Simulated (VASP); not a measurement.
A run of VASP 6.6.1 is set up as follows.

INCAR

```
PREC = Accurate ; ENCUT = 520
EDIFF = 1E-6 ; ISMEAR = 0
SIGMA = 0.03 ; LREAL = F
LASPH = T ; NELM = 100
ALGO = Normal ; ISIF = 2
LWAVE = F ; LCHARG = F
GGA = PE ; NBANDS = 22
```

KPOINTS

```
Automatic mesh
0
Gamma
  8 8 8
```

The input POSCAR:

```
LuAs
1.0
    0.0000000000      2.8381907470      2.8381907470
    2.8381907470      0.0000000000      2.8381907470
    2.8381907470      2.8381907470      0.0000000000
Lu As
1 1
Direct
    0.5000000000      0.5000000000      0.5000000000
    0.0000000000      0.0000000000      0.0000000000
```

Potentials or basis: VASP PAW PBE potentials, release 64 (Lu, As).

Command:

```console
$ cat potpaw_PBE.64/Lu/POTCAR potpaw_PBE.64/As/POTCAR > POTCAR
$ mpirun -np 1 vasp_std > vasp.out
```

Problem. Estimate the band gap on the k mesh.

Solution. None (metal or under the smearing width).

Problem. Predict the pressure.

Solution. 1.2 GPa.

The run has no spin-orbit coupling, so splittings on Lu are missing.

Cost: the PBE single point behind this (2 atoms in its input) took 24 s (wall time) on one MPI rank of Intel Xeon 6975P-C (Granite Rapids). The host was shared with other jobs, which can slow a run.
